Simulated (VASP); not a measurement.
# Tl4Zn in VASP: single point with PBEsol

Aim: the single point of Tl4Zn with PBEsol.

All numbers are computed with VASP 6.6.1; they aren't measurements. Logs are shortened: lines on timing, memory, paths and dates and some standing lists are left out, and cuts for length are marked.

### Step 1. The cell of the first run

The cell holds a slab with vacuum, 5 atoms: a = 3.851 Å, b = 3.851 Å, c = 24.776 Å, α = 90.00°, β = 90.00°, γ = 90.00°.

### Step 2. Single point, PBEsol

File INCAR:

```
PREC = Accurate
ENCUT = 520
EDIFF = 1E-6
ISMEAR = 0
SIGMA = 0.1
LREAL = False
LASPH = True
NELM = 60
ALGO = Normal
ISIF = 2
LWAVE = False
LCHARG = False
LDIPOL = True
IDIPOL = 3
DIPOL = 0.5 0.5 0.500
GGA = PS
NBANDS = 40
```

File KPOINTS:

```
regular mesh
0
Gamma
  8 8 1
```

File POSCAR:

```
Tl4Zn
1.0
    3.8507104494      0.0000000000      0.0000000000
    0.0000000000      3.8507104494      0.0000000000
    0.0000000000      0.0000000000     24.7760656742
Tl Zn
4 1
Direct
    0.5000000000      0.5000000000      0.3430730331
    0.0000000000      0.0000000000      0.4207833222
    0.5000000000      0.5000000000      0.4980799331
    0.0000000000      0.0000000000      0.5703417946
    0.2500000000      0.2500000000      0.6690038500
```

Potentials or basis: VASP PAW PBE potentials, release 64 (Tl_d, Zn).

Started as:

```
cat potpaw_PBE.64/Tl_d/POTCAR potpaw_PBE.64/Zn/POTCAR > POTCAR
mpirun -np 1 vasp_std > vasp.out
```

OUTCAR:

```text
PREC = Accurate
   ENCUT = 520
   EDIFF = 1E-6
   ISMEAR = 0
   LREAL = False
   LASPH = True
   NELM = 60
   ISIF = 2
   GGA = PS

 ion  position               nearest neighbor table
   1  0.500  0.500  0.343-   2 3.33   2 3.33   2 3.33   2 3.33   3 3.84
   2  0.000  0.000  0.421-   3 3.33   3 3.33   3 3.33   3 3.33   1 3.33   1 3.33   1 3.33   1 3.33
                             4 3.71
   3  0.500  0.500  0.498-   4 3.26   4 3.26   4 3.26   4 3.26   2 3.33   2 3.33   2 3.33   2 3.33
                             1 3.84
   4  0.000  0.000  0.570-   5 2.80   3 3.26   3 3.26   3 3.26   3 3.26   2 3.71
   5  0.250  0.250  0.669-   4 2.80

  LATTYP: Found a simple tetragonal cell.
 ALAT       =     3.8507104494
 C/A-ratio  =     6.4341544242

  Lattice vectors:

 A1 = (   3.8507104494,   0.0000000000,   0.0000000000)
 A2 = (   0.0000000000,   3.8507104494,   0.0000000000)
 A3 = (   0.0000000000,   0.0000000000,  24.7760656742)

Analysis of symmetry for initial positions (statically):
=====================================================================
 Subroutine PRICEL returns:
 Original cell was already a primitive cell.

 Routine SETGRP: Setting up the symmetry group for a
 simple tetragonal supercell.

 Subroutine GETGRP returns: Found  2 space group operations
 (whereof  2 operations were pure point group operations)
 out of a pool of 16 trial point group operations.

The static configuration has the point symmetry C_1h.

Analysis of symmetry for dynamics (positions and initial velocities):
=====================================================================
 Subroutine PRICEL returns:
 Original cell was already a primitive cell.

 Routine SETGRP: Setting up the symmetry group for a
 simple tetragonal supercell.

 Subroutine GETGRP returns: Found  2 space group operations
 (whereof  2 operations were pure point group operations)
 out of a pool of 16 trial point group operations.

The dynamic configuration has the point symmetry C_1h.

 Subroutine INISYM returns: Found  2 space group operations
 (whereof  2 operations are pure point group operations),
 and found     1 'primitive' translations

----------------------------------------------------------------------------------------

                                     Primitive cell

  volume of cell :     367.3788

  direct lattice vectors                    reciprocal lattice vectors
     3.850710449  0.000000000  0.000000000     0.259692338  0.000000000  0.000000000
     0.000000000  3.850710449  0.000000000     0.000000000  0.259692338  0.000000000
     0.000000000  0.000000000 24.776065674     0.000000000  0.000000000  0.040361533

  length of vectors
     3.850710449  3.850710449 24.776065674     0.259692338  0.259692338  0.040361533

  position of ions in fractional coordinates (direct lattice)
     0.500000000  0.500000000  0.343073033
     0.000000000  0.000000000  0.420783322
     0.500000000  0.500000000  0.498079933
     0.000000000  0.000000000  0.570341795
     0.250000000  0.250000000  0.669003850

  ion indices of the primitive-cell ions
   primitive index   ion index
                 1           1
                 2           2
                 3           3
                 4           4
                 5           5

----------------------------------------------------------------------------------------

 KPOINTS: regular mesh

Automatic generation of k-mesh.
 Grid dimensions read from file:
 generate k-points for:    8    8    1

 Generating k-lattice:

  Cartesian coordinates                     Fractional coordinates (reciprocal lattice)
     0.032461542  0.000000000  0.000000000     0.125000000  0.000000000  0.000000000
     0.000000000  0.032461542  0.000000000     0.000000000  0.125000000  0.000000000
     0.000000000  0.000000000  0.040361533     0.000000000  0.000000000  1.000000000

  Length of vectors
     0.032461542  0.032461542  0.040361533

  Shift w.r.t. Gamma in fractional coordinates (k-lattice)
     0.000000000  0.000000000  0.000000000

 Subroutine IBZKPT returns following result:
 ===========================================

 Found     21 irreducible k-points:

 Following reciprocal coordinates:
            Coordinates               Weight
  0.000000  0.000000  0.000000      1.000000
  0.125000  0.000000  0.000000      4.000000
  0.250000  0.000000  0.000000      4.000000
  0.375000  0.000000  0.000000      4.000000
  0.500000  0.000000  0.000000      2.000000
  0.125000  0.125000  0.000000      2.000000
[... 13 lines left out ...]
  0.500000  0.375000  0.000000      4.000000
  0.500000  0.500000  0.000000      1.000000
   k-points           NKPTS =     21   k-points in BZ     NKDIM =     21   number of bands    NBANDS=     40
   number of dos      NEDOS =    301   number of ions     NIONS =      5
   total plane-waves  NPLWV = 172800
   dimension x,y,z NGX =    30 NGY =   30 NGZ =  192
   dimension x,y,z NGXF=    60 NGYF=   60 NGZF=  384
   ions per type =               4   1
   NGX,Y,Z   is equivalent  to a cutoff of  12.95, 12.95, 12.88 a.u.
   NGXF,Y,Z  is equivalent  to a cutoff of  25.90, 25.90, 25.77 a.u.
 SYSTEM =  unknown system
   PREC   = accura    normal or accurate (medium, high low for compatibility)
   ISTART =      0    job   : 0-new  1-cont  2-samecut
   ICHARG =      2    charge: 1-file 2-atom 10-const
   ISPIN  =      1    spin polarized calculation?
   LNONCOLLINEAR =      F non collinear calculations
   LSORBIT =      F    spin-orbit coupling
   LASPH  =      T    aspherical Exc in radial PAW
   ENCUT  =  520.0 eV  38.22 Ry    6.18 a.u.   7.16  7.16 46.07*2*pi/ulx,y,z
   NELM   =     60;   NELMIN=  2; NELMDL= -5     # of ELM steps
   EDIFF  = 0.1E-05   stopping-criterion for ELM
   LREAL  =      F    real-space projection
   EDIFFG = 0.1E-04   stopping-criterion for IOM
   NSW    =      0    number of steps for IOM
   IBRION =     -1    ionic relax: 0-MD 1-quasi-New 2-CG
   NFREE  =      0    steps in history (QN), initial steepest desc. (CG)
   ISIF   =      2    stress and relaxation
   ISYM   =      2    0-nonsym 1-usesym 2-fastsym
   POTIM  = 0.5000    time-step for ionic-motion
   TEBEG  =    0.0;   TEEND  =   0.0 temperature during run
   PSTRESS=    0.0 pullay stress
   NELECT =      64.0000    total number of electrons
   NUPDOWN=      -1.0000    fix difference up-down
   EMIN   =  10.00;   EMAX   =-10.00  energy-range for DOS
   EFERMI =   0.00;   METHOD = LEGACY
   ISMEAR =     0;   SIGMA  =   0.10  broadening in eV -4-tet -1-fermi 0-gaus
   EFERMI_NEDOS =   21; number of points for ismear=-14 and -15
   IALGO  =     38    algorithm
   IMIX   =      4    mixing-type and parameters
     AMIX     =   0.40;   BMIX     =  1.00
     AMIX_MAG =   1.60;   BMIX_MAG =  1.00
  volume/ion in A,a.u.               =      73.48       495.84
  Fermi-wavevector in a.u.,A,eV,Ry     =   0.914317  1.727809 11.374138  0.835976
  Thomas-Fermi vector in A             =   2.038930
   LORBIT       =      0    0 simple, 1 ext, 2 COOP (PROOUT), +10 PAW based schemes
   GGA     = PS    functional components
   LHFCALC =     F    Hartree Fock is set to
   AEXX    =    0.0000 exact exchange contribution
   IVDW    =     0    specifies the selected vdW correction
   LEPSILON=     F    determine dielectric tensor
   LRPA    =     F    only Hartree local field effects (RPA)
 non-spin polarized calculation
 Gauss-broadening in eV      SIGMA  =   0.10
  energy-cutoff  :      520.00
  volume of cell :      367.38
 maximum number of plane-waves:      9956
 NGX is ok and might be reduce to    30
   NGX = 15   NGY = 15   NGZ = 93

 dipolmoment           0.000000      0.000000     -0.000701 electrons x Angstroem

 number of electron      63.9999968 magnetization

 dipolmoment           0.000000      0.000000      0.038977 electrons x Angstroem

 Free energy of the ion-electron system (eV)
  ---------------------------------------------------
  ext. energy  EPLUGINS =         0.00000000
  ---------------------------------------------------
  free energy    TOTEN  =       -10.20182811 eV

  energy without entropy =      -10.18301608  energy(sigma->0) =      -10.19242209

 E-fermi :  -0.3970     XC(G=0):  -4.5699

 val. band max:       -0.4049348254   @ k =   0.3750   0.2500   0.0000
 cond. band min:      -0.3938962912   @ k =  -0.3750   0.3750   0.0000
 fundamental gap:      0.0110385342
 Fermi energy:        -0.3969969273

 k-point     1 :       0.0000    0.0000    0.0000
  band No.  band energies     occupation
      1     -12.0991      2.00000
      2     -12.0652      2.00000
      3     -11.9494      2.00000
      4     -11.9044      2.00000
      5     -11.8992      2.00000
      6     -11.8951      2.00000
[... 32 lines left out ...]
     39       3.7863      0.00000
     40       4.0961      0.00000

 k-point     2 :       0.1250    0.0000    0.0000
  band No.  band energies     occupation
      1     -12.0696      2.00000
      2     -12.0339      2.00000
      3     -11.9533      2.00000
      4     -11.9404      2.00000
      5     -11.9138      2.00000
      6     -11.9019      2.00000
[... 32 lines left out ...]
     39       3.7802      0.00000
     40       4.3718      0.00000

 k-point     3 :       0.2500    0.0000    0.0000
  band No.  band energies     occupation
      1     -12.0208      2.00000
      2     -12.0031      2.00000
      3     -11.9946      2.00000
      4     -11.9700      2.00000
      5     -11.9299      2.00000
      6     -11.9211      2.00000
[... 724 lines left out ...]
  band No.  band energies     occupation
      1     -12.0616      2.00000
      2     -12.0568      2.00000
      3     -12.0395      2.00000
      4     -12.0183      2.00000
      5     -11.9329      2.00000
      6     -11.9224      2.00000
[... 32 lines left out ...]
     39       2.7175      0.00000
     40       2.9780      0.00000

 k-point    21 :       0.5000    0.5000    0.0000
  band No.  band energies     occupation
      1     -12.0763      2.00000
      2     -12.0706      2.00000
      3     -12.0300      2.00000
      4     -12.0037      2.00000
      5     -11.9492      2.00000
      6     -11.9347      2.00000
[... 32 lines left out ...]
     39       2.1771      0.00000
     40       2.6512      0.00000

------------------------ aborting loop because EDIFF is reached ----------------------------------------

 vacuum level on the upper side and lower side of the slab       (xc-potential included)         0.109        -0.338

  FORCE on cell =-STRESS in cart. coord.  units (eV):
  Direction    XX          YY          ZZ          XY          YZ          ZX
  --------------------------------------------------------------------------------------
  -------------------------------------------------------------------------------------
  Total       -1.5823604     -1.5823604     -0.2725500      0.1281515      0.5287529      0.5287531
  in kB       -6.9008392     -6.9008392     -1.1886189      0.5588819      2.3059468      2.3059475
  external PRESSURE =      -4.9967658 kB  Pullay stress =       0.0000000 kB

 VOLUME and BASIS-vectors are now :
 -----------------------------------------------------------------------------
  energy-cutoff  :      520.00
  volume of cell :      367.38
      direct lattice vectors                 reciprocal lattice vectors
     3.850710449  0.000000000  0.000000000     0.259692338  0.000000000  0.000000000
     0.000000000  3.850710449  0.000000000     0.000000000  0.259692338  0.000000000
     0.000000000  0.000000000 24.776065674     0.000000000  0.000000000  0.040361533

 POSITION                                       TOTAL-FORCE (eV/Angst)
 -----------------------------------------------------------------------------------
      1.92536      1.92536      8.50000        -0.059401     -0.059401      0.170604
      0.00000      0.00000     10.42536         0.031330      0.031330     -0.173689
      1.92536      1.92536     12.34046         0.007570      0.007570     -0.051743
      0.00000      0.00000     14.13083        -0.112121     -0.112121      0.051233
      0.96268      0.96268     16.57528         0.132622      0.132622      0.003596
 -----------------------------------------------------------------------------------
    total drift:                                0.000006      0.000006     -0.001373

  FREE ENERGIE OF THE ION-ELECTRON SYSTEM (eV)
  ---------------------------------------------------
  free  energy   TOTEN  =       -10.2018281052 eV

  energy  without entropy=      -10.1830160774  energy(sigma->0) =      -10.19242209

 vacuum level on the upper side and lower side of the slab         3.630         3.178
```

Wall time 5.7 min (1 thread of Intel Xeon 6975P-C (Granite Rapids), shared host); peak memory 0.57 GiB.

Results:

```yaml
Free_energy: -10.2018 eV
Largest_force: 0.190 eV/Å
Band_gap_on_the_k_mesh: zero (bands 32 and 33 overlap by 2.04 eV)
```

Forces in eV/Å, atoms in the order of the input:
```
Tl  -0.059 -0.059  0.171
Tl   0.031  0.031 -0.174
Tl   0.008  0.008 -0.052
Tl  -0.112 -0.112  0.051
Zn   0.133  0.133  0.004
```

Levels at points of the mesh, in eV from the Fermi level:
| k point | band 29 | band 30 | band 31 | band 32 | band 33 | band 34 | band 35 | band 36 |
| --- | --- | --- | --- | --- | --- | --- | --- | --- |
| (0.00, 0.00, 0.00) | -3.91 | -2.16 | 1.03 | 1.52 | 2.03 | 2.03 | 3.25 | 3.59 |
| (0.50, 0.00, 0.00) | -5.47 | -2.69 | -1.72 | -1.00 | 0.33 | 1.27 | 2.16 | 3.73 |
| (0.50, 0.50, 0.00) | -4.31 | -2.24 | -2.16 | -1.18 | -0.52 | -0.11 | 1.16 | 1.53 |

Caveat: the PAW data sets were made with another functional, which shifts forces and pressure a little; spin-orbit coupling is left out, which moves the levels of the heavy elements.
